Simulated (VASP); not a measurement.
# SrMg3 (Pm-3m) in VASP: single point with PBEsol

Aim: the single point of SrMg3 with PBEsol.

All numbers are computed with VASP 6.6.1; they aren't measurements. Logs are shortened: lines on timing, memory, paths and dates and some standing lists are left out, and cuts for length are marked.

## Step 1: The cell of the first run

It takes space group Pm-3m (No. 221, cubic). The conventional cell has a = 4.943 Å, b = 4.943 Å, c = 4.943 Å, α = 90.00°, β = 90.00°, γ = 90.00°. Sr (site symmetry m-3m) has 12 Mg at 3.49 Å within 4.6 Å. Within 4.6 Å of Mg (site symmetry 4/mmm) lie 4 Sr at 3.49 Å and 8 Mg at 3.49 Å.

## Step 2: Single point, PBEsol

Contents of INCAR:

```
ALGO     = Normal         # electronic algorithm
EDIFF    = 1E-6           # SCF threshold, eV
ENCUT    = 600            # plane-wave cutoff, eV
GGA      = PS             # functional
GGA_COMPAT= F            
ISIF     = 2              # what is computed and relaxed
ISMEAR   = 0              # smearing method
LASPH    = T              # aspherical terms in the spheres
LCHARG   = T              # write CHGCAR
LELF     = T              # ELF
LREAL    = F              # projectors in reciprocal space
LVHAR    = T            
LWAVE    = F              # write WAVECAR
NBANDS   = 16             # bands
NELM     = 120            # most SCF steps
PREC     = Accurate       # precision mode
SIGMA    = 0.15           # smearing width, eV
```

Contents of KPOINTS:

```
k-points
0
Gamma
  5 5 5
```

Contents of POSCAR:

```
SrMg3
1.0
    4.9425260000      0.0000000000      0.0000000000
    0.0000000000      4.9425260000      0.0000000000
    0.0000000000      0.0000000000      4.9425260000
Sr Mg
1 3
Direct
    0.0000000000      0.0000000000      0.0000000000
    0.5000000000      0.5000000000      0.0000000000
    0.5000000000      0.0000000000      0.5000000000
    0.0000000000      0.5000000000      0.5000000000
```

Potentials or basis: VASP PAW PBE potentials, release 64 (Sr_sv, Mg).

Started as:

```sh
$ cat potpaw_PBE.64/Sr_sv/POTCAR potpaw_PBE.64/Mg/POTCAR > POTCAR
$ mpirun -np 1 vasp_std > vasp.out
```

OUTCAR:

```text
EDIFF = 1E-6
   ENCUT = 600
   GGA = PS
   ISIF = 2
   ISMEAR = 0
   LASPH = T
   LREAL = F
   NELM = 120
   PREC = Accurate

 ion  position               nearest neighbor table
   1  0.000  0.000  0.000-   2 3.49   3 3.49   4 3.49   3 3.49   4 3.49   2 3.49   4 3.49   4 3.49
                             2 3.49   3 3.49   3 3.49   2 3.49
   2  0.500  0.500  0.000-   1 3.49   3 3.49   4 3.49   3 3.49   4 3.49   1 3.49   3 3.49   3 3.49
                             1 3.49   4 3.49   4 3.49   1 3.49
   3  0.500  0.000  0.500-   1 3.49   2 3.49   4 3.49   1 3.49   2 3.49   2 3.49   4 3.49   2 3.49
                             1 3.49   4 3.49   1 3.49   4 3.49
   4  0.000  0.500  0.500-   1 3.49   2 3.49   3 3.49   1 3.49   2 3.49   1 3.49   3 3.49   1 3.49
                             2 3.49   3 3.49   2 3.49   3 3.49

  LATTYP: Found a simple cubic cell.
 ALAT       =     4.9425260000

  Lattice vectors:

 A1 = (   4.9425260000,   0.0000000000,   0.0000000000)
 A2 = (   0.0000000000,   4.9425260000,   0.0000000000)
 A3 = (   0.0000000000,   0.0000000000,   4.9425260000)

Analysis of symmetry for initial positions (statically):
=====================================================================
 Subroutine PRICEL returns:
 Original cell was already a primitive cell.

 Routine SETGRP: Setting up the symmetry group for a
 simple cubic supercell.

 Subroutine GETGRP returns: Found 48 space group operations
 (whereof 48 operations were pure point group operations)
 out of a pool of 48 trial point group operations.

The static configuration has the point symmetry O_h .

Analysis of symmetry for dynamics (positions and initial velocities):
=====================================================================
 Subroutine PRICEL returns:
 Original cell was already a primitive cell.

 Routine SETGRP: Setting up the symmetry group for a
 simple cubic supercell.

 Subroutine GETGRP returns: Found 48 space group operations
 (whereof 48 operations were pure point group operations)
 out of a pool of 48 trial point group operations.

The dynamic configuration has the point symmetry O_h .

 Subroutine INISYM returns: Found 48 space group operations
 (whereof 48 operations are pure point group operations),
 and found     1 'primitive' translations

----------------------------------------------------------------------------------------

                                     Primitive cell

  volume of cell :     120.7388

  direct lattice vectors                    reciprocal lattice vectors
     4.942526000  0.000000000  0.000000000     0.202325693  0.000000000  0.000000000
     0.000000000  4.942526000  0.000000000     0.000000000  0.202325693  0.000000000
     0.000000000  0.000000000  4.942526000     0.000000000  0.000000000  0.202325693

  length of vectors
     4.942526000  4.942526000  4.942526000     0.202325693  0.202325693  0.202325693

  position of ions in fractional coordinates (direct lattice)
     0.000000000  0.000000000  0.000000000
     0.500000000  0.500000000  0.000000000
     0.500000000  0.000000000  0.500000000
     0.000000000  0.500000000  0.500000000

  ion indices of the primitive-cell ions
   primitive index   ion index
                 1           1
                 2           2
                 3           3
                 4           4

----------------------------------------------------------------------------------------

 KPOINTS: k-points

Automatic generation of k-mesh.
 Grid dimensions read from file:
 generate k-points for:    5    5    5

 Generating k-lattice:

  Cartesian coordinates                     Fractional coordinates (reciprocal lattice)
     0.040465139  0.000000000  0.000000000     0.200000000  0.000000000  0.000000000
     0.000000000  0.040465139  0.000000000     0.000000000  0.200000000  0.000000000
     0.000000000  0.000000000  0.040465139     0.000000000  0.000000000  0.200000000

  Length of vectors
     0.040465139  0.040465139  0.040465139

  Shift w.r.t. Gamma in fractional coordinates (k-lattice)
     0.000000000  0.000000000  0.000000000

 Subroutine IBZKPT returns following result:
 ===========================================

 Found     10 irreducible k-points:

 Following reciprocal coordinates:
            Coordinates               Weight
  0.000000  0.000000  0.000000      1.000000
  0.200000  0.000000  0.000000      6.000000
  0.400000  0.000000  0.000000      6.000000
  0.200000  0.200000  0.000000     12.000000
  0.400000  0.200000  0.000000     24.000000
  0.400000  0.400000  0.000000     12.000000
  0.200000  0.200000  0.200000      8.000000
  0.400000  0.200000  0.200000     24.000000
  0.400000  0.400000  0.200000     24.000000
  0.400000  0.400000  0.400000      8.000000
   k-points           NKPTS =     10   k-points in BZ     NKDIM =     10   number of bands    NBANDS=     16
   number of dos      NEDOS =    301   number of ions     NIONS =      4
   total plane-waves  NPLWV =  64000
   dimension x,y,z NGX =    40 NGY =   40 NGZ =   40
   dimension x,y,z NGXF=    80 NGYF=   80 NGZF=   80
   ions per type =               1   3
   NGX,Y,Z   is equivalent  to a cutoff of  13.45, 13.45, 13.45 a.u.
   NGXF,Y,Z  is equivalent  to a cutoff of  26.91, 26.91, 26.91 a.u.
 SYSTEM =  unknown system
   PREC   = accura    normal or accurate (medium, high low for compatibility)
   ISTART =      0    job   : 0-new  1-cont  2-samecut
   ICHARG =      2    charge: 1-file 2-atom 10-const
   ISPIN  =      1    spin polarized calculation?
   LNONCOLLINEAR =      F non collinear calculations
   LSORBIT =      F    spin-orbit coupling
   LASPH  =      T    aspherical Exc in radial PAW
   ENCUT  =  600.0 eV  44.10 Ry    6.64 a.u.   9.87  9.87  9.87*2*pi/ulx,y,z
   NELM   =    120;   NELMIN=  2; NELMDL= -5     # of ELM steps
   EDIFF  = 0.1E-05   stopping-criterion for ELM
   LREAL  =      F    real-space projection
   EDIFFG = 0.1E-04   stopping-criterion for IOM
   NSW    =      0    number of steps for IOM
   IBRION =     -1    ionic relax: 0-MD 1-quasi-New 2-CG
   NFREE  =      0    steps in history (QN), initial steepest desc. (CG)
   ISIF   =      2    stress and relaxation
   ISYM   =      2    0-nonsym 1-usesym 2-fastsym
   POTIM  = 0.5000    time-step for ionic-motion
   TEBEG  =    0.0;   TEEND  =   0.0 temperature during run
   PSTRESS=    0.0 pullay stress
   NELECT =      16.0000    total number of electrons
   NUPDOWN=      -1.0000    fix difference up-down
   EMIN   =  10.00;   EMAX   =-10.00  energy-range for DOS
   EFERMI =   0.00;   METHOD = LEGACY
   ISMEAR =     0;   SIGMA  =   0.15  broadening in eV -4-tet -1-fermi 0-gaus
   EFERMI_NEDOS =   21; number of points for ismear=-14 and -15
   IALGO  =     38    algorithm
   IMIX   =      4    mixing-type and parameters
     AMIX     =   0.40;   BMIX     =  1.00
     AMIX_MAG =   1.60;   BMIX_MAG =  1.00
  volume/ion in A,a.u.               =      30.18       203.70
  Fermi-wavevector in a.u.,A,eV,Ry     =   0.834640  1.577241  9.478144  0.696624
  Thomas-Fermi vector in A             =   1.948065
   LORBIT       =      0    0 simple, 1 ext, 2 COOP (PROOUT), +10 PAW based schemes
   GGA     = PS    functional components
   LHFCALC =     F    Hartree Fock is set to
   AEXX    =    0.0000 exact exchange contribution
   IVDW    =     0    specifies the selected vdW correction
   LEPSILON=     F    determine dielectric tensor
   LRPA    =     F    only Hartree local field effects (RPA)
 non-spin polarized calculation
 Gauss-broadening in eV      SIGMA  =   0.15
  energy-cutoff  :      600.00
  volume of cell :      120.74
 maximum number of plane-waves:      4048
 NGX is ok and might be reduce to    40
   NGX = 19   NGY = 19   NGZ = 19

 number of electron      16.0000001 magnetization

 Free energy of the ion-electron system (eV)
  ---------------------------------------------------
  ext. energy  EPLUGINS =         0.00000000
  ---------------------------------------------------
  free energy    TOTEN  =        -6.94527061 eV

  energy without entropy =       -6.89896492  energy(sigma->0) =       -6.92211776

 E-fermi :   1.9463     XC(G=0):  -8.1924

 val. band max:        1.8773256520   @ k =   0.4000   0.4000   0.4000
 cond. band min:       1.9950838457   @ k =   0.4000   0.2000   0.0000
 fundamental gap:      0.1177581937
 Fermi energy:         1.9462944915

 k-point     1 :       0.0000    0.0000    0.0000
  band No.  band energies     occupation
      1     -33.5913      2.00000
      2     -15.6623      2.00000
      3     -15.6623      2.00000
      4     -15.6623      2.00000
      5      -3.6099      2.00000
      6       1.3726      2.00000
[... 8 lines left out ...]
     15       7.1115      0.00000
     16       7.1115      0.00000

 k-point     2 :       0.2000    0.0000    0.0000
  band No.  band energies     occupation
      1     -33.5910      2.00000
      2     -15.6739      2.00000
      3     -15.6614      2.00000
      4     -15.6614      2.00000
      5      -3.3365      2.00000
      6       0.2347      2.00000
[... 8 lines left out ...]
     15       5.4870      0.00000
     16       7.8293      0.00000

 k-point     3 :       0.4000    0.0000    0.0000
  band No.  band energies     occupation
      1     -33.5906      2.00000
      2     -15.6927      2.00000
      3     -15.6599      2.00000
      4     -15.6599      2.00000
      5      -2.5507      2.00000
      6      -1.2946      2.00000
[... 8 lines left out ...]
     15       5.8418      0.00000
     16       7.0282      0.00000
[... 96 lines left out ...]
 k-point     9 :       0.4000    0.4000    0.2000
  band No.  band energies     occupation
      1     -33.5898      2.00000
      2     -15.6874      2.00000
      3     -15.6871      2.00000
      4     -15.6680      2.00000
      5      -1.4347      2.00000
      6      -0.2244      2.00000
[... 8 lines left out ...]
     15       6.7239      0.00000
     16       6.9580      0.00000

 k-point    10 :       0.4000    0.4000    0.4000
  band No.  band energies     occupation
      1     -33.5894      2.00000
      2     -15.6852      2.00000
      3     -15.6847      2.00000
      4     -15.6847      2.00000
      5      -0.8334      2.00000
      6       0.0693      2.00000
[... 8 lines left out ...]
     15       7.6259      0.00000
     16       7.6284      0.00000

------------------------ aborting loop because EDIFF is reached ----------------------------------------

  FORCE on cell =-STRESS in cart. coord.  units (eV):
  Direction    XX          YY          ZZ          XY          YZ          ZX
  --------------------------------------------------------------------------------------
  -------------------------------------------------------------------------------------
  Total       -0.5291368     -0.5291368     -0.5291368      0.0000000     -0.0000000      0.0000000
  in kB       -7.0215285     -7.0215285     -7.0215285      0.0000000     -0.0000000      0.0000000
  external PRESSURE =      -7.0215285 kB  Pullay stress =       0.0000000 kB

 VOLUME and BASIS-vectors are now :
 -----------------------------------------------------------------------------
  energy-cutoff  :      600.00
  volume of cell :      120.74
      direct lattice vectors                 reciprocal lattice vectors
     4.942526000  0.000000000  0.000000000     0.202325693  0.000000000  0.000000000
     0.000000000  4.942526000  0.000000000     0.000000000  0.202325693  0.000000000
     0.000000000  0.000000000  4.942526000     0.000000000  0.000000000  0.202325693

 POSITION                                       TOTAL-FORCE (eV/Angst)
 -----------------------------------------------------------------------------------
      0.00000      0.00000      0.00000         0.000000      0.000000      0.000000
      2.47126      2.47126      0.00000         0.000000      0.000000      0.000000
      2.47126      0.00000      2.47126         0.000000      0.000000      0.000000
      0.00000      2.47126      2.47126         0.000000      0.000000      0.000000
 -----------------------------------------------------------------------------------
    total drift:                               -0.000000     -0.000000      0.000000

  FREE ENERGIE OF THE ION-ELECTRON SYSTEM (eV)
  ---------------------------------------------------
  free  energy   TOTEN  =        -6.9452706102 eV

  energy  without entropy=       -6.8989649171  energy(sigma->0) =       -6.92211776
```

It took 10 s on 1 thread of Intel Xeon 6975P-C (Granite Rapids), shared host; peak memory 0.24 GiB.

What came out:

| Quantity | Value |
| --- | --- |
| Free energy | -6.9453 eV |
| Pressure | -0.7 GPa |
| Band gap on the k mesh | zero (bands 8 and 9 overlap by 0.74 eV) |

Levels at points of the mesh, in eV from the Fermi level:
| k point | band 3 | band 4 | band 5 | band 6 | band 7 | band 8 | band 9 | band 10 | band 11 | band 12 |
| --- | --- | --- | --- | --- | --- | --- | --- | --- | --- | --- |
| (0.00, 0.00, 0.00) | -17.61 | -17.61 | -5.56 | -0.57 | -0.57 | 0.44 | 0.44 | 0.44 | 2.30 | 2.83 |

Caveat: the PAW data sets were made with another functional, which shifts forces and pressure a little.
